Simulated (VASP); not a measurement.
# IrRu (R-3m) in VASP: single point with PBEsol

Aim: the single point of IrRu with PBEsol.

Everything below comes from runs of VASP 6.6.1. Logs are shortened: lines on timing, memory, paths and dates and some standing lists are left out, and cuts for length are marked.

### 1 The cell of the first run

It takes space group R-3m (No. 166, trigonal). The conventional cell has a = 2.696 Å, b = 2.696 Å, c = 13.277 Å, α = 90.00°, β = 90.00°, γ = 120.00°. Ru (site symmetry -3m) has 6 Ru at 2.70 Å and 6 Ir at 2.71 Å within 3.6 Å. Ir (site symmetry -3m) has 6 Ir at 2.70 Å and 6 Ru at 2.71 Å within 3.6 Å.

### 2 Single point, PBEsol

INCAR reads:

```
SYSTEM = IrRu
PREC = Accurate
ENCUT = 520
EDIFF = 1E-6
ISMEAR = 0
SIGMA = 0.05
LREAL = .False.
LASPH = .True.
NELM = 60
ALGO = Normal
ISIF = 2
LWAVE = .False.
LCHARG = .False.
GGA = PS
NBANDS = 18
```

KPOINTS reads:

```
regular mesh
0
Gamma
  12 12 12
  0 0 0
```

POSCAR reads:

```
IrRu
1.0
    1.3481430000      0.7783510000      4.4257830000
   -1.3481430000      0.7783510000      4.4257830000
    0.0000000000     -1.5567010000      4.4257830000
Ru Ir
1 1
Direct
    0.5000000000      0.5000000000      0.5000000000
    0.0000000000      0.0000000000      0.0000000000
```

Potentials or basis: VASP PAW PBE potentials, release 64 (Ru_pv, Ir).

Launch:

```sh
$ cat potpaw_PBE.64/Ru_pv/POTCAR potpaw_PBE.64/Ir/POTCAR > POTCAR
$ mpirun -np 1 vasp_std > vasp.out
```

OUTCAR:

```text
SYSTEM = IrRu
   PREC = Accurate
   ENCUT = 520
   EDIFF = 1E-6
   ISMEAR = 0
   LREAL = .False.
   LASPH = .True.
   NELM = 60
   ISIF = 2
   GGA = PS

 ion  position               nearest neighbor table
   1  0.500  0.500  0.500-   2 2.71   2 2.71   2 2.71   2 2.71   2 2.71   2 2.71
   2  0.000  0.000  0.000-   1 2.71   1 2.71   1 2.71   1 2.71   1 2.71   1 2.71

  LATTYP: Found a trigonal (rhomboedric) cell.
 ALAT       =     4.6915748945
 COS(alpha) =     0.8348553114

  Lattice vectors:

 A1 = (   1.3481430000,   0.7783510000,   4.4257830000)
 A2 = (  -1.3481430000,   0.7783510000,   4.4257830000)
 A3 = (   0.0000000000,  -1.5567010000,   4.4257830000)

Analysis of symmetry for initial positions (statically):
=====================================================================
 Subroutine PRICEL returns:
 Original cell was already a primitive cell.

 Routine SETGRP: Setting up the symmetry group for a
 trigonal (rhombohedral) supercell.

 Subroutine GETGRP returns: Found 12 space group operations
 (whereof 12 operations were pure point group operations)
 out of a pool of 12 trial point group operations.

The static configuration has the point symmetry D_3d.

Analysis of symmetry for dynamics (positions and initial velocities):
=====================================================================
 Subroutine PRICEL returns:
 Original cell was already a primitive cell.

 Routine SETGRP: Setting up the symmetry group for a
 trigonal (rhombohedral) supercell.

 Subroutine GETGRP returns: Found 12 space group operations
 (whereof 12 operations were pure point group operations)
 out of a pool of 12 trial point group operations.

The dynamic configuration has the point symmetry D_3d.

 Subroutine INISYM returns: Found 12 space group operations
 (whereof 12 operations are pure point group operations),
 and found     1 'primitive' translations

----------------------------------------------------------------------------------------

                                     Primitive cell

  volume of cell :      27.8646

  direct lattice vectors                    reciprocal lattice vectors
     1.348143000  0.778351000  4.425783000     0.370880537  0.214127994  0.075316224
    -1.348143000  0.778351000  4.425783000    -0.370880537  0.214127994  0.075316224
     0.000000000 -1.556701000  4.425783000     0.000000000 -0.428255987  0.075316272

  length of vectors
     4.691574895  4.691574895  4.691574700     0.434828362  0.434828362  0.434828393

[... 73 lines left out ...]
   ICHARG =      2    charge: 1-file 2-atom 10-const
   ISPIN  =      1    spin polarized calculation?
   LNONCOLLINEAR =      F non collinear calculations
   LSORBIT =      F    spin-orbit coupling
   LASPH  =      T    aspherical Exc in radial PAW
   ENCUT  =  520.0 eV  38.22 Ry    6.18 a.u.   8.72  8.72  8.72*2*pi/ulx,y,z
   NELM   =     60;   NELMIN=  2; NELMDL= -5     # of ELM steps
   EDIFF  = 0.1E-05   stopping-criterion for ELM
   LREAL  =      F    real-space projection
   EDIFFG = 0.1E-04   stopping-criterion for IOM
   NSW    =      0    number of steps for IOM
   IBRION =     -1    ionic relax: 0-MD 1-quasi-New 2-CG
   NFREE  =      0    steps in history (QN), initial steepest desc. (CG)
   ISIF   =      2    stress and relaxation
   ISYM   =      2    0-nonsym 1-usesym 2-fastsym
   POTIM  = 0.5000    time-step for ionic-motion
   TEBEG  =    0.0;   TEEND  =   0.0 temperature during run
   PSTRESS=    0.0 pullay stress
   NELECT =      23.0000    total number of electrons
   NUPDOWN=      -1.0000    fix difference up-down
   EMIN   =  10.00;   EMAX   =-10.00  energy-range for DOS
   EFERMI =   0.00;   METHOD = LEGACY
   ISMEAR =     0;   SIGMA  =   0.05  broadening in eV -4-tet -1-fermi 0-gaus
   EFERMI_NEDOS =   21; number of points for ismear=-14 and -15
   IALGO  =     38    algorithm
   IMIX   =      4    mixing-type and parameters
     AMIX     =   0.40;   BMIX     =  1.00
     AMIX_MAG =   1.60;   BMIX_MAG =  1.00
  volume/ion in A,a.u.               =      13.93        94.02
  Fermi-wavevector in a.u.,A,eV,Ry     =   1.535677  2.902009 32.086675  2.358304
  Thomas-Fermi vector in A             =   2.642432
   LORBIT       =      0    0 simple, 1 ext, 2 COOP (PROOUT), +10 PAW based schemes
   GGA     = PS    functional components
   LHFCALC =     F    Hartree Fock is set to
   AEXX    =    0.0000 exact exchange contribution
   IVDW    =     0    specifies the selected vdW correction
   LEPSILON=     F    determine dielectric tensor
   LRPA    =     F    only Hartree local field effects (RPA)
 non-spin polarized calculation
 Gauss-broadening in eV      SIGMA  =   0.05
  energy-cutoff  :      520.00
  volume of cell :       27.86
 maximum number of plane-waves:       767
   NGX = 17   NGY = 17   NGZ = 17

 number of electron      22.9999999 magnetization

 Free energy of the ion-electron system (eV)
  ---------------------------------------------------
  ext. energy  EPLUGINS =         0.00000000
  ---------------------------------------------------
  free energy    TOTEN  =       -19.99199095 eV

  energy without entropy =      -19.98819888  energy(sigma->0) =      -19.99009492

 E-fermi :  11.3041     XC(G=0): -14.1589

 val. band max:       11.2957716088   @ k =  -0.2500   0.0833   0.0833
 cond. band min:      11.3051161033   @ k =  -0.1667   0.3333   0.1667
 fundamental gap:      0.0093444945
 Fermi energy:        11.3040750081

 k-point     1 :       0.0000    0.0000    0.0000
  band No.  band energies     occupation
      1     -31.7877      2.00000
      2     -31.2950      2.00000
      3     -31.2950      2.00000
      4       1.3864      2.00000
      5       4.4179      2.00000
      6       7.6544      2.00000
[... 481 lines left out ...]
      5       5.9304      2.00000
      6       6.5347      2.00000
[... 10 lines left out ...]
     17      21.6066      0.00000
     18      22.4939      0.00000

 [... further k-points ...]
[... 5 lines left out ...]
  --------------------------------------------------------------------------------------
  -------------------------------------------------------------------------------------
  Total       -0.8551489     -0.8551487     -1.2596320      0.0000000     -0.0000001      0.0000000
  in kB      -49.1699402    -49.1699330    -72.4271928      0.0000000     -0.0000055      0.0000000
  external PRESSURE =     -56.9223553 kB  Pullay stress =       0.0000000 kB

 VOLUME and BASIS-vectors are now :
 -----------------------------------------------------------------------------
  energy-cutoff  :      520.00
  volume of cell :       27.86
      direct lattice vectors                 reciprocal lattice vectors
     1.348143000  0.778351000  4.425783000     0.370880537  0.214127994  0.075316224
    -1.348143000  0.778351000  4.425783000    -0.370880537  0.214127994  0.075316224
     0.000000000 -1.556701000  4.425783000     0.000000000 -0.428255987  0.075316272

 POSITION                                       TOTAL-FORCE (eV/Angst)
 -----------------------------------------------------------------------------------
      0.00000      0.00000      6.63867        -0.000000     -0.000000     -0.000000
      0.00000      0.00000      0.00000         0.000000      0.000000      0.000000
 -----------------------------------------------------------------------------------
    total drift:                                0.000000     -0.000000      0.000000

  FREE ENERGIE OF THE ION-ELECTRON SYSTEM (eV)
  ---------------------------------------------------
  free  energy   TOTEN  =       -19.9919909519 eV

  energy  without entropy=      -19.9881988819  energy(sigma->0) =      -19.99009492
```

OSZICAR:

```text
N       E                     dE             d eps       ncg     rms          rms(c)
DAV:   1     0.206503830319E+03    0.20650E+03   -0.12799E+04  6940   0.131E+03
DAV:   2    -0.163906076265E+02   -0.22289E+03   -0.21504E+03  6876   0.391E+02
DAV:   3    -0.214424639190E+02   -0.50519E+01   -0.49947E+01  8116   0.666E+01
DAV:   4    -0.215057610659E+02   -0.63297E-01   -0.63193E-01  8672   0.676E+00
DAV:   5    -0.215072631571E+02   -0.15021E-02   -0.14941E-02  8600   0.956E-01    0.202E+01
DAV:   6    -0.202848689610E+02    0.12224E+01   -0.45125E+00  8640   0.209E+01    0.774E+00
DAV:   7    -0.207382015441E+02   -0.45333E+00   -0.93357E+00  9034   0.209E+01    0.710E+00
DAV:   8    -0.200020272331E+02    0.73617E+00   -0.52316E+00  8794   0.159E+01    0.119E+00
DAV:   9    -0.199943245327E+02    0.77027E-02   -0.53869E-02  7540   0.194E+00    0.509E-01
DAV:  10    -0.199920790721E+02    0.22455E-02   -0.34765E-03  8196   0.643E-01    0.909E-02
DAV:  11    -0.199919890732E+02    0.89999E-04   -0.49750E-04  9290   0.179E-01    0.323E-02
DAV:  12    -0.199919917456E+02   -0.26723E-05   -0.16344E-05  7486   0.402E-02    0.120E-02
DAV:  13    -0.199919909519E+02    0.79369E-06   -0.12171E-06  4654   0.119E-02
   1 F= -.19991991E+02 E0= -.19990095E+02  d E =-.379207E-02
```

stdout:

```text
POSCAR found type information on POSCAR RuIr
 POSCAR found :  2 types and       2 ions
 scaLAPACK will be used
 -----------------------------------------------------------------------------
|                                                                             |
|                                                                             |
|     You enforced a specific xc type in the INCAR file but a different       |
|     I HOPE YOU KNOW WHAT YOU ARE DOING!                                     |
|                                                                             |
 -----------------------------------------------------------------------------

 LDA part: xc-table for (Slater+PW92), standard interpolation
 POSCAR, INCAR and KPOINTS ok, starting setup
 FFT: planning ... GRIDC
 FFT: planning ... GRID_SOFT
 FFT: planning ... GRID
 WAVECAR not read
 entering main loop
```

Wall time 2.7 min (1 thread of Intel Xeon Platinum 8259CL at 2.50GHz (Skylake/Cascade Lake), shared host); peak memory 0.29 GiB.

Results:

```
Free energy            : -19.9920 eV
Pressure               : -5.7 GPa
Band gap on the k mesh : zero (an odd number of electrons rules out a gap without spin polarisation)
```

Caveat: the cell stands under tension; the PAW data sets were made with another functional, which shifts forces and pressure a little; spin-orbit coupling is left out, which moves the levels of the heavy elements.
